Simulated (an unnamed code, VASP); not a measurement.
# Cross-check of BiBrO between VASP and the unnamed code, part 2 of 2

Aim: how closely do two programs agree when they are given the same cell, functional and k mesh?

VASP 6.6.1 and the unnamed code.

So far. Step 2 (VASP: band structure, HSE06): The k-mesh is coarse for exact exchange; levels may shift by about 0.1 eV on a finer one.

The database entry behind the starting cell differs from later determinations by our own check (0.1 to 0.3 % short, probably kX units), so it need not match the best structure at ambient conditions.

## (3) the unnamed code: band structure, HSE06

Level of this step: the unnamed code beside VASP: Kohn-Sham DFT, plane waves, HSE06 (unnamed code).

The unnamed code runs on its default PAW (the set named soft_2) files.

The same cell, functional, mesh and smearing now go to the unnamed code, which takes its cutoff from its data sets.

File input.yaml:

```yaml
crystal:
  lattice:
    - [3.916, 0.0, 0.0]
    - [0.0, 3.916, 0.0]
    - [0.0, 0.0, 8.077]
  atoms:
    - { symbol: Bi, position: [0.0, 0.5, 0.154] }
    - { symbol: Bi, position: [0.5, 0.0, 0.846] }
    - { symbol: Br, position: [0.0, 0.5, 0.653] }
    - { symbol: Br, position: [0.5, 0.0, 0.347] }
    - { symbol: O, position: [0.0, 0.0, 0.0] }
    - { symbol: O, position: [0.5, 0.5, 0.0] }
hamiltonian:
  xc: { exchange: pbe, correlation: pbe, exx: { coeff: 0.25, omega: 0.2 } }
  pseudopotentials: { kind: paw }
kpoints:
  mp_grid: { grid: [4, 4, 2] }
  band_path:
    path:
      - [0.0, 0.0, 0.0]
      - [0.0, 0.4, 0.0]
      - [0.3, 0.5, 0.0]
      - [0.3, 0.3, 0.0]
      - [0.0, 0.0, 0.1]
      - [0.0, 0.0, 0.5]
      - [0.0, 0.4, 0.5]
      - [0.3, 0.5, 0.5]
      - [0.3, 0.3, 0.5]
      - [0.0, 0.5, 0.1]
      - [0.5, 0.5, 0.0]
      - [0.5, 0.5, 0.5]
    npoints: 1
scf:
  occupations: { method: gaussian, width: 0.02 }
  n_extra_bands: 9
output:
  forces: true
  stress: true
  eigenvalues: true
```

Command:

```
> dft run input.yaml --threads 4 --pin off --max-ram 9216MiB --backend cpu --events-out ev --progress --plain --runs-dir out
```

Numbers of over 12 decimals in the logs are rounded to 6 here.

The log of the run:

```text
Warning: output.stress: scf.convergence.dr2_threshold = 1e-7 eV (the SCF's general default) is looser than the 6e-10 eV advised for a printed stress (1e-10 eV for each atom of the cell: 6). What an SCF threshold leaves in a stress goes as its square root, and in the free energy as the threshold itself, and one threshold admits the most on a small cell: [figures from the program's tests cut] Set scf.convergence.dr2_threshold to 6e-10 eV or tighter. The threshold is an SCF's pass mark: one that does not reach it within its budget of iterations ends unconverged, or closes short of it on a stop that the run arms, and scf.convergence.dr2_threshold's page says what that costs each kind of run
Warning: output.stress: scf.exx.energy_threshold = 1e-6 eV is looser than the 6e-8 eV advised for a stress under a hybrid functional (1e-8 eV for each atom of the cell: 6). Every SCF of the exchange loop can meet its threshold on dr2 while the loop round them stops early: no threshold on dr2 bounds what that leaves in the stress. Set scf.exx.energy_threshold to 6e-8 eV or tighter. The threshold is the loop's pass mark: a loop that does not reach it within its budget of cycles ends unconverged, and scf.exx.energy_threshold's page has the law
scf.n_extra_bands = 9 over 28 filled bands (N_el = 56.0): the run solves 37 bands
Engine: dft, aarch64-unknown-linux-gnu
Pseudopotentials: kind: paw
Pseudopotential: Bi, paw, valence charge 15, recommended cutoff 420 eV (normal), Bi.paw
Pseudopotential: Br, paw, valence charge 7, recommended cutoff 420 eV (normal), Br.paw
Pseudopotential: O, paw, valence charge 6, recommended cutoff 420 eV (normal), O.paw
Functional definition: unnamed
  parameter a_1 = 0.25
  parameter omega_1 = 0.2/angstrom
  exchange = pbe_x + (-a_1)*pbe_x_sr(omega_1) + a_1*exact_x_sr(omega_1)
  correlation = pbe_c
Crystal: 6 atoms, lattice volume = 123.861 Å³
Basis set: ecut = 420 eV, 2419 PW (Γ), exchange–correlation on 54×54×108 points (8 copies of the dense FFT grid, shifted against one another)
Bands: 37, of which v1, the nominal top of the filled ones, is band 28 counted from 1 (27 counted from 0)
Symmetry: 16 space group operations
Space group: P4/nmm (ITA 129), of the structure as read, at distance tolerance 5.0e-5 Å
k-points: 12 of 32
Non-local potential: Bi, projectors of the file, l = 0: 2, l = 1: 2, l = 2: 2, l = 3: 2
Non-local potential: Br, projectors of the file, l = 0: 2, l = 1: 2, l = 2: 2
Non-local potential: O, projectors of the file, l = 0: 2, l = 1: 2, l = 2: 1
PAW form: soft (Blöchl's): semilocal exchange-correlation on the pseudo side does not see the compensation charge
PAW frozen core: Bi, regenerated for the run's functional, and the local potential with it (the file was generated under x = pbe(κ = 0.804, μ = 0.219515), c = pbe(β = 0.066725))
PAW frozen core: Br, regenerated for the run's functional, and the local potential with it (the file was generated under x = pbe(κ = 0.804, μ = 0.219515), c = pbe(β = 0.066725))
PAW frozen core: O, regenerated for the run's functional, and the local potential with it (the file was generated under x = pbe(κ = 0.804, μ = 0.219515), c = pbe(β = 0.066725))
PAW one-centre angular grid: Bi, 590 points (default); XC on 64 Gauss nodes
PAW one-centre angular grid: Br, 110 points (default); XC on 64 Gauss nodes
PAW one-centre angular grid: O, 110 points (default); XC on 96 Gauss nodes
Initial density: superposition of atomic densities (neutral atoms: chi_scale 0, normalization atom), corrected by the library's trained network
Initial wavefunctions: pseudopotential atomic-orbital guess
Functional: x = pbe(κ = 0.804, μ = 0.219515), c = pbe(β = 0.066725), warm-up for x = pbe(κ = 0.804, μ = 0.219515) + 0.25 (exact − pbe) at short range (hse, ω = 0.2 Å⁻¹), c = pbe(β = 0.066725)
SCF iter   1: F=—  HF=-31495.987848 eV  |F-HF|=—  |Δ(HF+E_count)|=         —  Δρ=2.02e-3  dr2=9.37e-3  ethr=1.77e-3  ⟨swp⟩=14.4  Hψ=2115  notcnv=0
preconditioner: auto → none  [insulator: Δε(μ)=2.254 eV  Ē_g=17.935 eV  σ=0.020 eV  W_gap=1.00  n_scr=30 (ndim 8)  ℏωp=25.0 eV  f_vac=0.002  D(μ)=0.00/eV (n_scr^D=0)]
SCF iter   2: F=—  HF=-31495.989906 eV  |F-HF|=—  |Δ(HF+E_count)|=   2.06e-3  Δρ=8.74e-4  dr2=1.13e-3  ethr=1.67e-5  ⟨swp⟩=6.4  Hψ=1412  notcnv=0  defer=7
SCF iter   3: F=-31495.990089 eV  HF=-31495.990158 eV  |F-HF|=6.84e-5  |Δ(HF+E_count)|=   2.52e-4  Δρ=2.09e-4  dr2=1.17e-4  ethr=2.02e-6  ⟨swp⟩=3.3  Hψ=988  notcnv=0  defer=2
SCF 1 stopped early in 3 iterations: F = -31495.990089 eV  dr2 = 1.17e-4
  greatest PAW one-centre occupation: 0.991 electrons in one spin orbital (limit 2), on the Bi atom at site 1 (counted from 0), in its partial waves of l = 2
Initial density: handed on by an earlier stage of this run
Initial wavefunctions: those handed on with the density
Functional: x = pbe(κ = 0.804, μ = 0.219515) + 0.25 (exact − pbe) at short range (hse, ω = 0.2 Å⁻¹), c = pbe(β = 0.066725)
Exchange kernel: α = 0.2500, screened, ω = 0.2000 Å⁻¹, Wigner–Seitz truncation, v(0) = 1112.1617 eV·Å³, q-mesh 4×4×2, nearest image of the exchange supercell L = 15.66 Å, pair-density grid 24×24×40, without the augmentation charges, whose exchange is taken in its separable form by FFT convolution over the k-point mesh (sized by the pseudopotential files, 27×27×54 at the most), smooth part of the exact exchange by density-matrix convolution
Frozen-core exchange: fock
SCF iter   1: F=—  HF=-31506.458105 eV  |F-HF|=—  |Δ(HF+E_count)|=         —  Δρ=7.29e-3  dr2=7.33e-2  ethr=2.08e-6  ⟨swp⟩=8.3  Hψ=2225  notcnv=0
preconditioner: auto → none  [insulator: Δε(μ)=3.250 eV  Ē_g=20.049 eV  σ=0.020 eV  W_gap=1.00  n_scr=30 (ndim 8)  ℏωp=25.0 eV  f_vac=0.003  D(μ)=0.00/eV (n_scr^D=0)]
SCF iter   2: F=—  HF=-31506.438475 eV  |F-HF|=—  |Δ(HF+E_count)|=   1.96e-2  Δρ=4.98e-3  dr2=2.20e-2  ethr=2.08e-6  ⟨swp⟩=4.6  Hψ=1609  notcnv=0
SCF iter   3: F=—  HF=-31506.435663 eV  |F-HF|=—  |Δ(HF+E_count)|=   2.81e-3  Δρ=2.13e-3  dr2=1.29e-2  ethr=2.08e-6  ⟨swp⟩=4.2  Hψ=1473  notcnv=0
SCF iter   4: F=—  HF=-31506.453343 eV  |F-HF|=—  |Δ(HF+E_count)|=   1.77e-2  Δρ=1.33e-3  dr2=3.15e-3  ethr=2.08e-6  ⟨swp⟩=4.2  Hψ=1612  notcnv=0
iter 5 solved again at ethr=1.29e-7 eV; its pass at ethr=2.08e-6 eV (dr2=7.20e-5 eV) is discarded
SCF iter   5: F=—  HF=-31506.452519 eV  |F-HF|=—  |Δ(HF+E_count)|=   8.24e-4  Δρ=2.17e-4  dr2=1.39e-4  ethr=1.29e-7  ⟨swp⟩=3.0  Hψ=1989  notcnv=0
SCF iter   6: F=—  HF=-31506.453023 eV  |F-HF|=—  |Δ(HF+E_count)|=   5.03e-4  Δρ=4.17e-4  dr2=2.82e-4  ethr=1.29e-7  ⟨swp⟩=4.2  Hψ=1227  notcnv=0
SCF iter   7: F=-31506.452969 eV  HF=-31506.452969 eV  |F-HF|=1.64e-7  |Δ(HF+E_count)|=   5.31e-5  Δρ=5.47e-5  dr2=3.18e-6  ethr=1.29e-7  ⟨swp⟩=3.2  Hψ=936  notcnv=0
SCF 2 stopped early in 7 iterations: F = -31506.452969 eV  dr2 = 3.18e-6
  Residual-converged pass: ⟨swp⟩=5.0  Hψ=1485  notcnv=0  max |occ|·‖R‖ = 6.3e-6 eV (tolerance 6.7e-6 eV)  dr2=3.06e-6  dr2_onsite=4.68e-7  max |Δocc| = 0.0e0
hybrid outer 1: dexx = +2.166e-2 eV, tail = 7.26e-5 eV
Exchange kernel: α = 0.2500, screened, ω = 0.2000 Å⁻¹, Wigner–Seitz truncation, v(0) = 1112.1617 eV·Å³, q-mesh 4×4×2, nearest image of the exchange supercell L = 15.66 Å, pair-density grid 24×24×40, without the augmentation charges, whose exchange is taken in its separable form by FFT convolution over the k-point mesh (sized by the pseudopotential files, 27×27×54 at the most), smooth part of the exact exchange by density-matrix convolution
Frozen-core exchange: fock
SCF iter   1: F=—  HF=-31506.452829 eV  |F-HF|=—  |Δ(HF+E_count)|=         —  Δρ=9.81e-5  dr2=1.90e-5  ethr=6.48e-7  ⟨swp⟩=4.6  Hψ=999  notcnv=0
preconditioner: auto → none  [insulator: Δε(μ)=3.211 eV  Ē_g=20.075 eV  σ=0.020 eV  W_gap=1.00  n_scr=30 (ndim 8)  ℏωp=25.0 eV  f_vac=0.004  D(μ)=0.00/eV (n_scr^D=0)]
SCF iter   2: F=—  HF=-31506.452827 eV  |F-HF|=—  |Δ(HF+E_count)|=   1.90e-6  Δρ=2.12e-5  dr2=4.37e-7  ethr=3.14e-8  ⟨swp⟩=3.3  Hψ=942  notcnv=0
SCF iter   3: F=—  HF=-31506.452828 eV  |F-HF|=—  |Δ(HF+E_count)|=   9.50e-7  Δρ=1.04e-5  dr2=1.67e-7  ethr=5.17e-10  ⟨swp⟩=4.5  Hψ=1342  notcnv=0  defer=1
SCF iter   4: F=—  HF=-31506.452828 eV  |F-HF|=—  |Δ(HF+E_count)|=   2.42e-8  Δρ=1.61e-6  dr2=6.24e-9  ethr=2.64e-10  ⟨swp⟩=2.7  Hψ=846  notcnv=0
SCF iter   5: F=-31506.452828 eV  HF=-31506.452828 eV  |F-HF|=5.34e-9  |Δ(HF+E_count)|=   2.12e-8  Δρ=1.59e-6  dr2=5.93e-9  ethr=5.05e-12  ⟨swp⟩=4.4  Hψ=1502  notcnv=0  defer=2
SCF 3 converged in 5 iterations: F = -31506.452828 eV  dr2 = 5.93e-9
  Residual-converged pass: ⟨swp⟩=3.1  Hψ=972  notcnv=0  max |occ|·‖R‖ = 7.1e-7 eV (tolerance 7.7e-7 eV)  dr2=5.93e-9  dr2_onsite=3.46e-10  max |Δocc| = 0.0e0
hybrid outer 2: dexx = +1.005e-6 eV, tail = 3.42e-8 eV, Δε = 3.28e-3 eV (about 8.55e-5 eV left of the loop's levels), ΔF = 8.82e-3 eV/Å (tail 8.90e-4)
NSCF: frozen V_eff on 12 k-points
hybrid SCF converged: 2 outer / 12 inner (+3 warm-up), last move |dexx| = 1.00e-6 eV, tail = 3.42e-8 eV
Stability not checked: this state was not tested for a lower state beside it, because the functional holds exact exchange (a hybrid, or Hartree-Fock), whose exchange loop this test does not read (fock_operator; see scf.lower_state_search)
Free energy (F): -31506.452828 eV
Frozen-core exchange: fock
Harris-Foulkes:  -31506.452828 eV  (|F-HF|=5.34e-9)
Internal energy: -31506.452828 eV  (E = F + TS)
E sigma→0 (E₀):  -31506.452828 eV
Fermi energy:    8.415455 eV
--- Per-component energies (eV) ---
  E_band       = -319.648624
  E_kinetic    = 1218.561289
  E_local      = -5439.153965  (includes V_loc(G=0)·N_el)
  E_nonlocal   = 1366.535722
  E_hartree    = 1994.141902
  E_xc         = -778.904290
  E_vxc        = -547.941099  (∫ρ·V_xc dr)
  E_exx        = -135.870200  (= α·E_x^exact, valence–valence)
  E_paw        = -26214.862102  (= ΣΔE_a)
  E_vpaw       = -634.201658  (= ΣTr[D̂ρ^β])
  E_aug_tail   = 0.004008  (compensation charges beyond the density's cutoff)
  E_ewald      = -3516.430001
  E_core_change = -0.475191  (= ΣΔE_core)
  E_smearing   = -0.000000  (= −TS)
  E_closure    = -0.000000  (closes the sum)
  Σ components = -31506.452828   (vs F -31506.452828, Δ=0.00e0)
--- Forces (eV/Å), atoms counted from 1 ---
  atom   1  Bi    -0.00000000     0.00000000    -0.12813760
  atom   2  Bi     0.00000000     0.00000000     0.12813760
  atom   3  Br     0.00000000     0.00000000     0.15157586
  atom   4  Br    -0.00000000     0.00000000    -0.15157586
  atom   5  O     -0.00000000     0.00000000    -0.00000000
  atom   6  O      0.00000000     0.00000000     0.00000000
  max |Σ_I F_I| component: 2.78e-17 eV/Å
--- Stress (GPa, compression-positive) ---
        0.440999       0.000000       0.000000
        0.000000       0.440999       0.000000
        0.000000       0.000000       0.811319
  P = ⅓ Tr σ = 0.5644 GPa (5.644 kbar)
--- Band table (eV; the first three rows and the last of 12) ---
  k-point 0: bands = [... 24 lower, 5.7068, 6.0177, 6.0177, 6.2160, 10.2612, 11.1852, 12.9692, 12.9692, ... 5 higher]
  k-point 1: bands = [... 24 lower, 5.7488, 6.3279, 6.3279, 6.7229, 10.0207, 10.4517, 12.7923, 12.7923, ... 5 higher]
  k-point 2: bands = [... 24 lower, 6.1787, 6.3602, 6.4379, 6.7517, 11.9036, 12.1922, 12.2017, 12.7125, ... 5 higher]
  k-point 11: bands = [... 24 lower, 5.4954, 5.4954, 5.6170, 5.6170, 11.9526, 11.9526, 13.4469, 13.4469, ... 5 higher]
```

Elapsed: 1.8 min, on 4 threads of Arm Neoverse N1, shared host; peak memory 1.6 GiB.

## (4) Comparison

Known differences besides the potentials themselves: exact exchange at q = 0 is treated differently, which shows on coarse meshes; VASP keeps PBE cores, the unnamed code makes them for the functional; the cutoff is 420 eV in the unnamed code and 520 eV in VASP; VASP takes a coarser grid for exact exchange (PRECFOCK = Fast). Total energies have different zeros and are not compared.

Both answers:

```csv
quantity,unnamed code,VASP,difference
gap over the path points (eV),3.054,3.062,-0.009
```

Forces (eV/Å; atoms numbered as in POSCAR):

```csv
atom,"unnamed code x, y, z","VASP x, y, z"
Bi1,"0.000, 0.000, -0.128","0.000, 0.000, -0.061"
Bi2,"0.000, 0.000, 0.128","0.000, 0.000, 0.061"
Br3,"0.000, 0.000, 0.152","0.000, 0.000, 0.152"
Br4,"0.000, 0.000, -0.152","0.000, 0.000, -0.152"
O5,"0.000, 0.000, 0.000","0.000, 0.000, 0.000"
O6,"0.000, 0.000, 0.000","0.000, 0.000, 0.000"
```

Levels at points of the path, from each program's valence-band top (eV; 4 filled, then empty):

```csv
k (reciprocal lattice),unnamed code,VASP
0.000 0.000 0.000,-1.26 -0.95 -0.95 -0.75 3.29 4.22 6.00,-1.26 -0.94 -0.94 -0.76 3.30 4.22 6.02
0.000 0.400 0.000,-0.82 -0.68 -0.30 -0.11 5.13 5.64 5.70,-0.82 -0.68 -0.30 -0.11 5.14 5.66 5.71
0.300 0.500 0.000,-1.26 -1.26 -1.14 -1.14 4.79 4.79 6.10,-1.26 -1.26 -1.13 -1.13 4.80 4.80 6.11
0.300 0.300 0.000,-1.20 -0.97 -0.80 -0.69 4.50 5.46 5.63,-1.19 -0.97 -0.80 -0.69 4.51 5.47 5.63
0.000 0.000 0.100,-1.30 -0.90 -0.90 -0.70 3.27 4.15 5.99,-1.29 -0.90 -0.90 -0.70 3.27 4.15 6.00
0.000 0.000 0.500,-1.22 -0.64 -0.64 -0.24 3.05 3.48 5.83,-1.20 -0.64 -0.64 -0.25 3.06 3.48 5.84
0.000 0.400 0.500,-0.91 -0.61 -0.51 0.00 5.10 5.47 5.85,-0.91 -0.61 -0.50 0.00 5.11 5.48 5.87
0.300 0.500 0.500,-1.50 -1.50 -0.85 -0.85 4.62 4.62 6.59,-1.50 -1.50 -0.84 -0.84 4.63 4.63 6.60
0.300 0.300 0.500,-1.58 -1.44 -0.69 -0.36 3.86 5.68 5.93,-1.57 -1.44 -0.68 -0.35 3.87 5.68 5.95
0.000 0.500 0.100,-0.71 -0.71 -0.18 -0.18 5.33 5.33 5.92,-0.71 -0.71 -0.18 -0.18 5.34 5.34 5.94
```

The forces differ by 22 meV/Å r.m.s., which is 41.0 % of the r.m.s. force of 0.05 eV/Å (both taken over all components). Among the levels compared at these points, filled levels agree within 15 meV and empty ones within 19 meV.

## (5) Further runs

Further runs change the set-up of one program: the unnamed code's method, potentials or start, or VASP's data sets, cutoff or form of LDA. The table gives the unnamed code less VASP for each quantity, since a change that brings one quantity closer may part another.

| run | r.m.s. force difference (meV/Å) | gap over the path points (eV) |
| --- | --- | --- |
| as above | 22 | -0.0085 |
| cores kept as stored | 21 | -0.0036 |

The further unnamed-code run took 1.7 min on 4 threads of Arm Neoverse N1, shared host.

## (6) What came out

```
r.m.s. force difference (band structure, HSE06) : 22 meV/Å
```

The r.m.s. force difference is 22 meV/Å (band structure, HSE06), beyond the 12 meV/Å picked in this series as the mark of a large difference. Band structure, HSE06, cores kept as stored: the difference in gap over the path points goes from -0.0085 to -0.0036 eV. 2 further runs of this series are not shown here. How closely two codes agree says nothing of how well the functional describes the real material.

[Lines on the potential files, build, host, timing and source positions are cut from VASP's logs without a mark.]

[Logs are printed without paths, hosts, clocks, repeated set-up lines and the standing remarks that a program may print on its own settings, such as how far it seeks lower states.]

[Hosts, paths, dates, database ids (printed as entryN), source tags and the programs' standing remarks are cut or masked in the printed files.]
